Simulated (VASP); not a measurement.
# NbAu2 (P6/mmm) in VASP: notebook, part 2 of 2

VASP 6.6.1. Earlier steps stand in the parts before.

**4. Single point, PBEsol (17.83 Å³/atom)**

This run uses another cell than the first one, of 17.83 Å³/atom.

INCAR

```
SYSTEM = NbAu2
PREC     = Accurate       ! precision mode
ENCUT    = 520            ! plane-wave cutoff, eV
EDIFF    = 1E-6           ! SCF threshold, eV
ISMEAR   = 0              ! smearing method
SIGMA    = 0.1            ! smearing width, eV
LREAL    = .FALSE.        ! projectors in reciprocal space
LASPH    = .TRUE.         ! aspherical terms in the spheres
NELM     = 60             ! most SCF steps
ALGO     = Fast           ! electronic algorithm
ISIF     = 2              ! what is computed and relaxed
LWAVE    = .FALSE.        ! write WAVECAR
LCHARG   = .TRUE.         ! write CHGCAR
GGA      = PS             ! functional
LELF     = .TRUE.         ! ELF
LVHAR    = .TRUE.       
NBANDS   = 24             ! bands
```

KPOINTS

```
regular mesh
0
G
  12 12 16
  0 0 0
```

POSCAR

```
NbAu2
1.0
    4.7121765084      0.0000000000      0.0000000000
   -2.3560882542      4.0808645634      0.0000000000
    0.0000000000      0.0000000000      2.7817499032
Nb Au
1 2
Direct
    0.0000000000      0.0000000000      0.0000000000
    0.3333333333      0.6666666667      0.5000000000
    0.6666666667      0.3333333333      0.5000000000
```

Potentials or basis: VASP PAW PBE potentials, release 64 (Nb_sv, Au).

Command:

```console
$ cat potpaw_PBE.64/Nb_sv/POTCAR potpaw_PBE.64/Au/POTCAR > POTCAR
$ mpirun -np 1 vasp_std > vasp.out
```

OUTCAR:

```text
SYSTEM = NbAu2
   PREC = Accurate
   ENCUT = 520
   EDIFF = 1E-6
   ISMEAR = 0
   LREAL = .FALSE.
   LASPH = .TRUE.
   NELM = 60
   ISIF = 2
   GGA = PS

 ion  position               nearest neighbor table
   1  0.000  0.000  0.000-   2 3.06   3 3.06   2 3.06   3 3.06   3 3.06   3 3.06   2 3.06   2 3.06
                             3 3.06   3 3.06   2 3.06   2 3.06
   2  0.333  0.667  0.500-   3 2.72   3 2.72   3 2.72   1 3.06   1 3.06   1 3.06   1 3.06   1 3.06
                             1 3.06
   3  0.667  0.333  0.500-   2 2.72   2 2.72   2 2.72   1 3.06   1 3.06   1 3.06   1 3.06   1 3.06
                             1 3.06

  LATTYP: Found a hexagonal cell.
 ALAT       =     4.7121765084
 C/A-ratio  =     0.5903322803

  Lattice vectors:

 A1 = (   4.7121765084,   0.0000000000,   0.0000000000)
 A2 = (  -2.3560882542,   4.0808645634,   0.0000000000)
 A3 = (   0.0000000000,   0.0000000000,   2.7817499032)

Analysis of symmetry for initial positions (statically):
=====================================================================
 Subroutine PRICEL returns:
 Original cell was already a primitive cell.

 Routine SETGRP: Setting up the symmetry group for a
 hexagonal supercell.

 Subroutine GETGRP returns: Found 24 space group operations
 (whereof 24 operations were pure point group operations)
 out of a pool of 24 trial point group operations.

The static configuration has the point symmetry D_6h.

Analysis of symmetry for dynamics (positions and initial velocities):
=====================================================================
 Subroutine PRICEL returns:
 Original cell was already a primitive cell.

 Routine SETGRP: Setting up the symmetry group for a
 hexagonal supercell.

 Subroutine GETGRP returns: Found 24 space group operations
 (whereof 24 operations were pure point group operations)
 out of a pool of 24 trial point group operations.

The dynamic configuration has the point symmetry D_6h.

 Subroutine INISYM returns: Found 24 space group operations
 (whereof 24 operations are pure point group operations),
 and found     1 'primitive' translations

----------------------------------------------------------------------------------------

                                     Primitive cell

  volume of cell :      53.4924

  direct lattice vectors                    reciprocal lattice vectors
     4.712176508  0.000000000  0.000000000     0.212216159  0.122523057  0.000000000
    -2.356088254  4.080864563  0.000000000     0.000000000  0.245046113  0.000000000
     0.000000000  0.000000000  2.781749903     0.000000000  0.000000000  0.359485948

  length of vectors
     4.712176508  4.712176508  2.781749903     0.245046113  0.245046113  0.359485948

  position of ions in fractional coordinates (direct lattice)
     0.000000000  0.000000000  0.000000000
     0.333333333  0.666666667  0.500000000
     0.666666667  0.333333333  0.500000000

  ion indices of the primitive-cell ions
   primitive index   ion index
                 1           1
                 2           2
                 3           3

----------------------------------------------------------------------------------------

 KPOINTS: regular mesh

Automatic generation of k-mesh.
 Grid dimensions read from file:
 generate k-points for:   12   12   16

 Generating k-lattice:

  Cartesian coordinates                     Fractional coordinates (reciprocal lattice)
     0.017684680  0.010210255  0.000000000     0.083333333  0.000000000  0.000000000
     0.000000000  0.020420509  0.000000000     0.000000000  0.083333333  0.000000000
     0.000000000  0.000000000  0.022467872     0.000000000  0.000000000  0.062500000

  Length of vectors
     0.020420509  0.020420509  0.022467872

  Shift w.r.t. Gamma in fractional coordinates (k-lattice)
     0.000000000  0.000000000  0.000000000

 Subroutine IBZKPT returns following result:
 ===========================================

 Found    171 irreducible k-points:

 Following reciprocal coordinates:
            Coordinates               Weight
  0.000000  0.000000  0.000000      1.000000
  0.083333  0.000000  0.000000      6.000000
  0.166667  0.000000  0.000000      6.000000
  0.250000  0.000000  0.000000      6.000000
  0.333333  0.000000  0.000000      6.000000
  0.416667 -0.000000  0.000000      6.000000
[... 16 lines left out ...]
  0.250000  0.000000  0.062500     12.000000
  0.333333  0.000000  0.062500     12.000000
 [... further k-points ...]
   k-points           NKPTS =    171   k-points in BZ     NKDIM =    171   number of bands    NBANDS=     24
   number of dos      NEDOS =    301   number of ions     NIONS =      3
   total plane-waves  NPLWV =  31104
   dimension x,y,z NGX =    36 NGY =   36 NGZ =   24
   dimension x,y,z NGXF=    72 NGYF=   72 NGZF=   48
   ions per type =               1   2
   NGX,Y,Z   is equivalent  to a cutoff of  12.70, 12.70, 14.34 a.u.
   NGXF,Y,Z  is equivalent  to a cutoff of  25.40, 25.40, 28.69 a.u.
 SYSTEM =  NbAu2
   PREC   = accura    normal or accurate (medium, high low for compatibility)
   ISTART =      0    job   : 0-new  1-cont  2-samecut
   ICHARG =      2    charge: 1-file 2-atom 10-const
   ISPIN  =      1    spin polarized calculation?
   LNONCOLLINEAR =      F non collinear calculations
   LSORBIT =      F    spin-orbit coupling
   LASPH  =      T    aspherical Exc in radial PAW
   ENCUT  =  520.0 eV  38.22 Ry    6.18 a.u.   8.76  8.76  5.17*2*pi/ulx,y,z
   NELM   =     60;   NELMIN=  2; NELMDL= -5     # of ELM steps
   EDIFF  = 0.1E-05   stopping-criterion for ELM
   LREAL  =      F    real-space projection
   EDIFFG = 0.1E-04   stopping-criterion for IOM
   NSW    =      0    number of steps for IOM
   IBRION =     -1    ionic relax: 0-MD 1-quasi-New 2-CG
   NFREE  =      0    steps in history (QN), initial steepest desc. (CG)
   ISIF   =      2    stress and relaxation
   ISYM   =      2    0-nonsym 1-usesym 2-fastsym
   POTIM  = 0.5000    time-step for ionic-motion
   TEBEG  =    0.0;   TEEND  =   0.0 temperature during run
   PSTRESS=    0.0 pullay stress
   NELECT =      35.0000    total number of electrons
   NUPDOWN=      -1.0000    fix difference up-down
   EMIN   =  10.00;   EMAX   =-10.00  energy-range for DOS
   EFERMI =   0.00;   METHOD = LEGACY
   ISMEAR =     0;   SIGMA  =   0.10  broadening in eV -4-tet -1-fermi 0-gaus
   EFERMI_NEDOS =   21; number of points for ismear=-14 and -15
   IALGO  =     68    algorithm
   IMIX   =      4    mixing-type and parameters
     AMIX     =   0.40;   BMIX     =  1.00
     AMIX_MAG =   1.60;   BMIX_MAG =  1.00
  volume/ion in A,a.u.               =      17.83       120.33
  Fermi-wavevector in a.u.,A,eV,Ry     =   1.421238  2.685751 27.482658  2.019918
  Thomas-Fermi vector in A             =   2.542069
   LORBIT       =      0    0 simple, 1 ext, 2 COOP (PROOUT), +10 PAW based schemes
   GGA     = PS    functional components
   LHFCALC =     F    Hartree Fock is set to
   AEXX    =    0.0000 exact exchange contribution
   IVDW    =     0    specifies the selected vdW correction
   LEPSILON=     F    determine dielectric tensor
   LRPA    =     F    only Hartree local field effects (RPA)
 non-spin polarized calculation
 RMM-DIIS sequential band-by-band and
 Gauss-broadening in eV      SIGMA  =   0.10
  energy-cutoff  :      520.00
  volume of cell :       53.49
 maximum number of plane-waves:      1498
 NGX is ok and might be reduce to    36
   NGX = 17   NGY = 17   NGZ = 11

 number of electron      35.0000001 magnetization

 Free energy of the ion-electron system (eV)
  ---------------------------------------------------
  ext. energy  EPLUGINS =         0.00000000
  ---------------------------------------------------
  free energy    TOTEN  =       -19.29270567 eV

  energy without entropy =      -19.28614527  energy(sigma->0) =      -19.28942547

 E-fermi :  10.2482     XC(G=0): -12.6621

 val. band max:       10.2456651772   @ k =   0.1667   0.0000   0.2500
 cond. band min:      10.2583774616   @ k =   0.2500   0.1667   0.4375
 fundamental gap:      0.0127122845
 Fermi energy:        10.2481811508

 k-point     1 :       0.0000    0.0000    0.0000
  band No.  band energies     occupation
      1     -45.3964      2.00000
      2     -21.5292      2.00000
      3     -21.5292      2.00000
      4     -20.6538      2.00000
      5       0.8268      2.00000
      6       3.3007      2.00000
[... 637 lines left out ...]
     23      15.0256      0.00000
     24      18.9476      0.00000

 [... further k-points ...]

------------------------ aborting loop because EDIFF is reached ----------------------------------------

  FORCE on cell =-STRESS in cart. coord.  units (eV):
  Direction    XX          YY          ZZ          XY          YZ          ZX
  --------------------------------------------------------------------------------------
  -------------------------------------------------------------------------------------
  Total       -3.6007315     -3.6007315     -3.6247347      0.0000000     -0.0000000      0.0000000
  in kB     -107.8473579   -107.8473579   -108.5662909      0.0000000     -0.0000000      0.0000000
  external PRESSURE =    -108.0870022 kB  Pullay stress =       0.0000000 kB

 VOLUME and BASIS-vectors are now :
 -----------------------------------------------------------------------------
  energy-cutoff  :      520.00
  volume of cell :       53.49
      direct lattice vectors                 reciprocal lattice vectors
     4.712176508  0.000000000  0.000000000     0.212216159  0.122523057  0.000000000
    -2.356088254  4.080864563  0.000000000     0.000000000  0.245046113  0.000000000
     0.000000000  0.000000000  2.781749903     0.000000000  0.000000000  0.359485948

 POSITION                                       TOTAL-FORCE (eV/Angst)
 -----------------------------------------------------------------------------------
      0.00000      0.00000      0.00000        -0.000000      0.000000      0.000000
     -0.00000      2.72058      1.39087         0.000000      0.000000      0.000000
      2.35609      1.36029      1.39087        -0.000000      0.000000      0.000000
 -----------------------------------------------------------------------------------
    total drift:                                0.000000      0.000000     -0.000000

  FREE ENERGIE OF THE ION-ELECTRON SYSTEM (eV)
  ---------------------------------------------------
  free  energy   TOTEN  =       -19.2927056704 eV

  energy  without entropy=      -19.2861452685  energy(sigma->0) =      -19.28942547
```

Wall time 2.8 min (1 thread of Intel Xeon Platinum 8559C (Emerald Rapids), shared host); peak memory 0.33 GiB.

What came out:

- Free energy: -19.2927 eV
- Pressure: -10.8 GPa
- Band gap on the k mesh: zero (an odd number of electrons rules out a gap without spin polarisation)

Levels at points of the mesh, in eV from the Fermi level:
```
           k point  band 15  band 16  band 17  band 18  band 19  band 20  band 21  band 22
(0.00, 0.00, 0.00)    -3.26    -2.32    -2.04    -2.04     2.51     2.56     2.56     5.64
(0.50, 0.00, 0.00)    -3.02    -2.78    -2.16    -0.66     0.48     0.59     2.26     2.62
(0.00, 0.00, 0.50)    -1.91     0.04     0.04     0.20     1.50     1.50     5.44     5.58
(0.50, 0.00, 0.50)    -2.28    -1.09    -0.88     0.47     0.72     1.13     2.37     4.02
```

Caveat: the cell stands under tension; the PAW data sets were made with another functional, which shifts forces and pressure a little; spin-orbit coupling is left out, which moves the levels of the heavy elements.

**5. Overview**

| cell | further INCAR settings | gap on the mesh (eV) | pressure (GPa) |
| --- | --- | --- | --- |
| a = 4.622, b = 4.622, c = 2.728 Å, angles 90.0, 90.0, 120.0°, 3 atoms | ALGO = Fast; EDIFF = 1e-07; NBANDS = 24 | none | -0.5 |
| a = 4.667, b = 4.667, c = 2.755 Å, angles 90.0, 90.0, 120.0°, 3 atoms | ALGO = Fast; EDIFF = 1e-07; NBANDS = 24 | none | -6.1 |
| a = 4.712, b = 4.712, c = 2.782 Å, angles 90.0, 90.0, 120.0°, 3 atoms | ALGO = Fast; EDIFF = 1e-06; NBANDS = 24 | none | -10.8 |

Alike in all rows: task single point; level PBEsol; potentials or basis VASP PAW PBE potentials, release 64 (Nb_sv, Au); no spin polarisation; k mesh 12 × 12 × 16; cutoff (eV) 520; smearing gaussian 0.1 eV.

Caveats: the PAW data sets were made with another functional, which shifts forces and pressure a little; spin-orbit coupling is left out, which moves the levels of the heavy elements; the cell stands under tension (at least some runs).

Absolute energies hang on the potentials; compare differences alone.
